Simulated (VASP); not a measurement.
# A VASP study of GaN (r2SCAN + rVV10): structure first, properties next, part 2 of 2

Aim: relax GaN with r2SCAN + rVV10, compute its properties on that cell and hold them against experiment. Left out of this account: 1 further run (core levels: core levels are not valid at this level). The start is a cell from a database of measured crystal structures.

VASP 6.6.1, plane waves and PAW; the level of theory is named at each step.

So far, gap on the k-mesh (eV): step 2 (relaxing cell and atoms (r2SCAN + rVV10)) 2.31; step 6 (density of states (r2SCAN + rVV10)) 2.31. The relaxed cell has a = 3.183, c = 5.181 Å (conventional setting).

The database entry behind the starting cell differs from later determinations by our own check (thin film, about 0.3 % long), so it need not match the best structure at ambient conditions.

### 8. Elastic constants (r2SCAN + rVV10)

IBRION = 6 with ISIF = 3 strains the cell both ways at fixed fractional positions, and adds the ions' share afterwards from the force constants. Stress converges slowly with the basis, so the cutoff is raised.

INCAR reads:

```
SYSTEM = GaN
PREC = Accurate
ENCUT = 560
EDIFF = 1E-07
NELM = 100
ISMEAR = 0
SIGMA = 0.05
LREAL = .FALSE.
ALGO = Normal
METAGGA = R2SCAN
LUSE_VDW = .TRUE.
IVDW_NL = 2
BPARAM = 11.95
CPARAM = 0.0093
LASPH = .TRUE.
NBANDS = 24
LORBIT = 11
LWAVE = .FALSE.
LCHARG = .FALSE.
KPAR = 4
IBRION = 6
NFREE = 2
POTIM = 0.015
ISIF = 3
NSW = 1
```

POSCAR reads:

```
GaN
1.0
    3.1827274729      0.0000000000      0.0000000000
   -1.5913637365      2.7563228449      0.0000000000
    0.0000000000      0.0000000000      5.1813946346
Ga N
2 2
Direct
    0.6666666667      0.3333333333      0.5915951466
    0.3333333333      0.6666666667      0.0915951466
    0.6666666667      0.3333333333      0.9684048534
    0.3333333333      0.6666666667      0.4684048534
```

KPOINTS reads:

```
Automatic mesh
0
Gamma
8 8 5
0 0 0
```

Potentials, in the order of the species: Ga_d and N (PBE family, release 64).

Started as:

```console
$ mpirun -np 4 vasp_std
```

Wall time 50 min (4 MPI ranks of AMD EPYC 7R43, shared host); peak memory 1.3 GiB; 3.3 h of CPU time.

Numbers from this step:

- irreducible k-points: 30
- pressure of the cell: -0.03724 GPa
- largest force of the cell: 0.001554 eV/Å
- mechanically stable: yes
- bulk modulus (Voigt): 199.8 GPa
- shear modulus (Voigt): 115.2 GPa
- bulk modulus (Hill): 199.8 GPa
- shear modulus (Hill): 113.5 GPa
- Young's modulus: 286.3 GPa
- Poisson's ratio: 0.2612

Elastic constants with relaxed ions, Voigt order xx yy zz yz xz xy (GPa):

```
362.8 136.6  96.9   0.0   0.0   0.0
136.6 362.8  96.9   0.0   0.0   0.0
 96.9  96.9 411.7   0.0   0.0   0.0
  0.0   0.0   0.0  97.0   0.0   0.0
  0.0   0.0   0.0   0.0  97.0   0.0
  0.0   0.0   0.0   0.0   0.0 113.1
```

Elastic constants with clamped ions, Voigt order xx yy zz yz xz xy (GPa):

```
428.1 105.5  64.5   0.0   0.0   0.0
105.5 428.1  64.5   0.0   0.0   0.0
 64.5  64.5 473.2   0.0   0.0   0.0
  0.0   0.0   0.0 114.2   0.0   0.0
  0.0   0.0   0.0   0.0 114.2   0.0
  0.0   0.0   0.0   0.0   0.0 161.3
```

B/G is 1.76, which by Pugh's rule of thumb (1.75) points to a ductile solid. With the density of 6.12 g/cm³ the Hill moduli give sound speeds of 7.58 km/s (longitudinal) and 4.31 km/s (transverse), and from their mean a Debye temperature of 634 K.

### 9. Independent-particle dielectric function (r2SCAN + rVV10)

LOPTICS sums transitions from filled to empty bands. The mesh is finer than in the run before. NBANDS is raised for it.

INCAR reads:

```
SYSTEM = GaN
PREC = Accurate
ENCUT = 520
EDIFF = 1E-06
NELM = 100
ISMEAR = 0
SIGMA = 0.05
LREAL = .FALSE.
ALGO = Normal
METAGGA = R2SCAN
LUSE_VDW = .TRUE.
IVDW_NL = 2
BPARAM = 11.95
CPARAM = 0.0093
LASPH = .TRUE.
NBANDS = 50
LORBIT = 11
LWAVE = .FALSE.
LCHARG = .FALSE.
KPAR = 4
LOPTICS = .TRUE.
NEDOS = 1500
CSHIFT = 0.1
```

POSCAR is that of step 8.

KPOINTS reads:

```
Automatic mesh
0
Gamma
12 12 7
0 0 0
```

Started as:

```console
$ mpirun -np 4 vasp_std
```

Wall time 4 min (4 MPI ranks); peak memory 1.5 GiB.

These are independent-particle spectra without excitons or local fields, and fine structure depends on the mesh and on CSHIFT.

Numbers from this step:

```yaml
scf_cycles: 15
bands: 50
irreducible_k_points: 76
fermi_energy: 5.303 eV
pressure: -0.004467 GPa
```

The imaginary dielectric function has structure finer than the step of the table below, so its rows give means over 1 eV, whole bins alone (the curve runs from 0 to 25.0 eV). Peaks (eV: height): xx 3.4: 1.83, 4.3: 2.08, 7.7: 6.84, 8.5: 7.94, 9.3: 6.41, 12.2: 6.32; zz 6.3: 9.44, 7.2: 8.40, 8.0: 7.43, 8.6: 7.91, 10.4: 6.04, 11.4: 8.76, 12.1: 7.45.

Table of imaginary dielectric function by photon energy; means over each step:

| photon energy (eV) | xx | zz |
| --- | --- | --- |
| 1 | 0.0240 | 0.0258 |
| 2 | 0.225 | 0.239 |
| 3 | 0.962 | 0.978 |
| 4 | 1.37 | 1.64 |
| 5 | 1.74 | 2.01 |
| 6 | 4.05 | 5.09 |
| 7 | 6.12 | 7.00 |
| 8 | 6.53 | 6.15 |
| 9 | 6.22 | 4.67 |
| 10 | 5.55 | 4.78 |
| 11 | 5.03 | 5.77 |
| 12 | 6.02 | 6.90 |
| 13 | 3.69 | 3.28 |
| 14 | 2.16 | 1.81 |
| 15 | 1.63 | 1.56 |
| 16 | 1.14 | 1.38 |
| 17 | 0.824 | 0.822 |
| 18 | 0.788 | 0.661 |
| 19 | 0.713 | 0.647 |
| 20 | 0.554 | 0.527 |
| 21 | 0.489 | 0.559 |
| 22 | 0.500 | 0.518 |
| 23 | 0.391 | 0.415 |
| 24 | 0.487 | 0.479 |

Table of real dielectric function by photon energy:

| photon energy (eV) | xx | zz |
| --- | --- | --- |
| 0 | 5.29 | 5.43 |
| 1 | 5.40 | 5.54 |
| 2 | 5.88 | 6.06 |
| 3 | 5.68 | 6.15 |
| 4 | 6.47 | 6.62 |
| 5 | 7.53 | 8.12 |
| 6 | 8.35 | 9.93 |
| 7 | 5.49 | 5.71 |
| 8 | 4.24 | 2.53 |
| 9 | 2.08 | 0.0791 |
| 10 | 1.08 | 2.24 |
| 11 | 1.00 | 3.15 |
| 12 | -0.337 | -0.600 |
| 13 | -2.40 | -2.94 |
| 14 | -1.75 | -1.30 |
| 15 | -1.27 | -0.973 |
| 16 | -0.905 | -0.918 |
| 17 | -0.565 | -0.790 |
| 18 | -0.506 | -0.479 |
| 19 | -0.120 | 0.0244 |
| 20 | -0.117 | -0.0211 |
| 21 | 0.0652 | 0.149 |
| 22 | 0.171 | 0.159 |
| 23 | 0.229 | 0.209 |
| 24 | 0.331 | 0.369 |

The mean of ε2 over directions passes 5 % of its top at 2.24 eV, against a least direct gap of 2.31 eV on this mesh; what lies under the gap is the tail of the broadening by CSHIFT.

### 10. Bands along the symmetry lines (r2SCAN + rVV10 + SOC)

This step: r2SCAN with rVV10, spin-orbit coupling; plane waves and PAW (Ga_d, N) (VASP 6.6.1).

Levels along the symmetry lines show where the bands peak and cross; KPOINTS_OPT computes them in the converged potential. Spin-orbit coupling needs spinors and the noncollinear program, where each band holds one electron.

Changes to INCAR since step 9:

```diff
@@ -15,3 +15,7 @@
 LASPH = .TRUE.
-NBANDS = 50
+LNONCOLLINEAR = .TRUE.
+MAGMOM = 0 0 0 0 0 0 0 0 0 0 0 0
+NBANDS = 48
+GGA_COMPAT = .FALSE.
+LSORBIT = .TRUE.
 LORBIT = 11
@@ -20,4 +24 @@
 KPAR = 4
-LOPTICS = .TRUE.
-NEDOS = 1500
-CSHIFT = 0.1
```

POSCAR is that of step 9.

KPOINTS reads:

```
Automatic mesh
0
Gamma
7 7 4
0 0 0
```

KPOINTS_OPT reads:

```
Line mode
16
Line-mode
Reciprocal
  0.00000000   0.00000000   0.00000000 GAMMA
  0.50000000   0.00000000   0.00000000 M

  0.50000000   0.00000000   0.00000000 M
  0.33333333   0.33333333   0.00000000 K

  0.33333333   0.33333333   0.00000000 K
  0.00000000   0.00000000   0.00000000 GAMMA

  0.00000000   0.00000000   0.00000000 GAMMA
  0.00000000   0.00000000   0.50000000 A

  0.00000000   0.00000000   0.50000000 A
  0.50000000   0.00000000   0.50000000 L

  0.50000000   0.00000000   0.50000000 L
  0.33333333   0.33333333   0.50000000 H

  0.33333333   0.33333333   0.50000000 H
  0.00000000   0.00000000   0.50000000 A

  0.50000000   0.00000000   0.50000000 L
  0.50000000   0.00000000   0.00000000 M

  0.33333333   0.33333333   0.00000000 K
  0.33333333   0.33333333   0.50000000 H
```

Started as:

```console
$ mpirun -np 4 vasp_ncl
```

It took 14 min on 4 MPI ranks; peak memory 1.7 GiB; 54 min of CPU time.

This step gave:

```yaml
bands: 48
irreducible_k_points: 32
free_energy_toten: -42.84 eV
fermi_energy: 5.361 eV
pressure: -0.06696 GPa
least_gap_on_mesh_and_path: 2.310 eV
least_direct_gap_on_mesh_and_path: 2.310 eV
```

On-site spin-orbit energy by atom:

| atom | on-site spin-orbit energy (eV) |
| --- | --- |
| Ga1 | -0.0102 |
| Ga2 | -0.0102 |
| N3 | -0.0001 |
| N4 | -0.0001 |

The electronic bands at the labelled points (eV, zero at the valence-band top; v1 is the highest filled band, c1 the lowest empty one):

| point | v4 | v3 | v2 | v1 | c1 | c2 | c3 | c4 |
| --- | --- | --- | --- | --- | --- | --- | --- | --- |
| Γ | 0.00 | 0.00 | 0.00 | 0.00 | 2.31 | 2.31 | 4.79 | 4.79 |
| 0.53 of the way | -0.84 | -0.81 | -0.57 | -0.57 | 4.89 | 4.92 | 6.48 | 6.48 |
| M | -2.26 | -2.26 | -1.04 | -1.04 | 5.53 | 5.53 | 6.10 | 6.10 |
| 0.53 of the way | -2.45 | -2.44 | -2.04 | -2.04 | 5.97 | 5.97 | 7.32 | 7.33 |
| K | -3.06 | -3.04 | -2.82 | -2.82 | 5.53 | 5.53 | 8.51 | 8.51 |
| 0.47 of the way | -1.21 | -1.20 | -1.06 | -1.03 | 5.67 | 5.69 | 7.40 | 7.41 |
| Γ | 0.00 | 0.00 | 0.00 | 0.00 | 2.31 | 2.31 | 4.79 | 4.79 |
| 0.47 of the way | -0.15 | -0.15 | -0.14 | -0.14 | 3.42 | 3.42 | 4.88 | 4.88 |
| A | -0.54 | -0.54 | -0.54 | -0.54 | 4.74 | 4.74 | 4.74 | 4.74 |
| 0.47 of the way | -1.26 | -1.26 | -1.26 | -1.26 | 5.77 | 5.77 | 5.78 | 5.78 |
| L | -1.95 | -1.95 | -1.95 | -1.95 | 4.85 | 4.85 | 4.85 | 4.85 |
| 0.47 of the way | -1.67 | -1.67 | -1.65 | -1.65 | 5.73 | 5.73 | 5.75 | 5.75 |
| H | -1.53 | -1.53 | -1.53 | -1.53 | 6.98 | 6.98 | 7.01 | 7.01 |
| 0.53 of the way | -1.77 | -1.77 | -1.73 | -1.73 | 6.14 | 6.14 | 6.16 | 6.16 |
| A | -0.54 | -0.54 | -0.54 | -0.54 | 4.74 | 4.74 | 4.74 | 4.74 |
| jump to L | -1.95 | -1.95 | -1.95 | -1.95 | 4.85 | 4.85 | 4.85 | 4.85 |
| 0.47 of the way | -1.70 | -1.70 | -1.38 | -1.38 | 4.69 | 4.69 | 5.55 | 5.55 |
| M | -2.26 | -2.26 | -1.04 | -1.04 | 5.53 | 5.53 | 6.10 | 6.10 |
| jump to K | -3.06 | -3.04 | -2.82 | -2.82 | 5.53 | 5.53 | 8.51 | 8.51 |
| 0.53 of the way | -2.20 | -2.17 | -2.17 | -2.16 | 6.41 | 6.41 | 7.72 | 7.73 |
| H | -1.53 | -1.53 | -1.53 | -1.53 | 6.98 | 6.98 | 7.01 | 7.01 |

Of the projections kept (Ga, N), the largest for each band there; the rest of the weight can lie on other orbitals:

| point | v4 | v3 | v2 | v1 | c1 | c2 | c3 | c4 |
| --- | --- | --- | --- | --- | --- | --- | --- | --- |
| Γ | N 0.77 | N 0.77 | N 0.77 | N 0.77 | N 0.57 | N 0.57 | Ga 0.72 | Ga 0.72 |
| M | N 0.64 | N 0.64 | N 0.72 | N 0.72 | Ga 0.89 | Ga 0.89 | Ga 0.62 | Ga 0.62 |
| K | N 0.62 | N 0.62 | N 0.63 | N 0.63 | Ga 0.90 | Ga 0.90 | N 0.55 | N 0.55 |
| Γ | N 0.77 | N 0.77 | N 0.77 | N 0.77 | N 0.57 | N 0.57 | Ga 0.72 | Ga 0.72 |
| A | N 0.74 | N 0.74 | N 0.74 | N 0.74 | N 0.53 | N 0.53 | N 0.53 | N 0.53 |
| L | N 0.68 | N 0.68 | N 0.68 | N 0.68 | Ga 0.75 | Ga 0.75 | Ga 0.75 | Ga 0.75 |

The gap moves by -0.00 eV against r2SCAN with rVV10, which ran on another mesh.

The path shows a direct gap of 2.31 eV (valence top at Γ, conduction bottom at Γ).

### 11. Results

- relaxed volume: 11.36 Å³/atom
- relaxed conventional cell a, b, c: 3.183, 3.183, 5.181 Å; angles 90.0, 90.0, 120.0°
- space group after relaxing, within 0.02 Å: P6_3mc (No. 186)
- band gap: 2.31 eV, direct
- gap among the points of the DOS mesh alone, an upper bound: 2.31 eV
- highest zone-centre mode: 701 cm⁻¹
- bulk modulus (Hill): 200 GPa
- shear modulus (Hill): 114 GPa
- Debye temperature from the elastic constants: 634 K
- strongest peak of ε2, mean over directions: 8.64 eV
- ε1 at zero frequency, no local fields, mean: 5.34
- band gap (r2SCAN + rVV10 + SOC): 2.31 eV, direct

With r2SCAN + rVV10, GaN relaxes to 11.36 Å³/atom in space group P6_3mc (held by the symmetry of the run) and has a direct gap of 2.31 eV. Against the listed cell the volume lies -1.4 % (a -0.5 %, c -0.5 %). Bands along the symmetry lines (r2SCAN + rVV10): On this path the gap is direct, 2.31 eV, with the valence top at Γ and the conduction bottom at Γ. Vibrations at Γ (r2SCAN + rVV10): The highest mode in this list at Γ, 701.2 cm⁻¹, is mostly motion of N (100 % of the kinetic energy). Bands along the symmetry lines (r2SCAN + rVV10 + SOC): The path shows a direct gap of 2.31 eV (valence top at Γ, conduction bottom at Γ). Semilocal functionals usually underestimate gaps. Modes at Γ alone can't show that the crystal is stable at other wave vectors, and the LO-TO splitting is not included. No search among competing phases was made, and a listed structure need not be the one stable at ambient conditions. All values are for a static lattice at zero temperature.

Comparison with the measured values:

```
                   quantity  measured  r2SCAN with rVV10  r2SCAN with rVV10, spin-orbit coupling
     lattice constant a (Å)     3.189     3.183 (-0.2 %)                                       -
     lattice constant c (Å)     5.186     5.181 (-0.1 %)                                       -
  band gap (least gap) (eV)      3.51    2.31 (-1.20 eV)                         2.31 (-1.20 eV)
Raman mode, E2(high) (cm⁻¹)     567.4       570 (+0.5 %)                                       -
```

Measured values from arxiv:1710.05670 (2017), arxiv:1708.04036 (2017) and arxiv:1502.00072 (2015).

How well it matches: The lattice constant a is off by -0.2 %: good agreement. The lattice constant c is off by -0.1 %: good agreement. For the band gap, of the levels listed nearest comes r2SCAN with rVV10 (-1.20 eV, a clear miss) and farthest r2SCAN with rVV10, spin-orbit coupling (-1.20 eV, a clear miss). Local and semilocal functionals usually give gaps below the measured ones. Zero-point and thermal motion shift the measured gap. The Raman mode is off by +0.5 %: good agreement. The grades are ours: good and fair within 0.7 and 1.5 % for the lattice constant a, 0.8 and 2 % for the lattice constant c and 3 and 7 % for the Raman mode. Zero-point motion and thermal expansion are not in the computed lattice constants and Raman mode.

[Lines on the potential files, build, host, timing and source positions are cut from VASP's logs without a mark.]

[Logs are printed without paths, hosts, clocks, repeated set-up lines and the standing remarks that a program may print on its own settings, such as how far it seeks lower states.]

[Hosts, paths, dates, database ids (printed as entryN), source tags and the programs' standing remarks are cut or masked in the printed files.]

[A measured line is paired with the nearest computed mode of its activity, which favours agreement.]

[In band tables of VASP the shares of atoms and orbitals are scaled to a sum of 1 inside the atoms' spheres.]
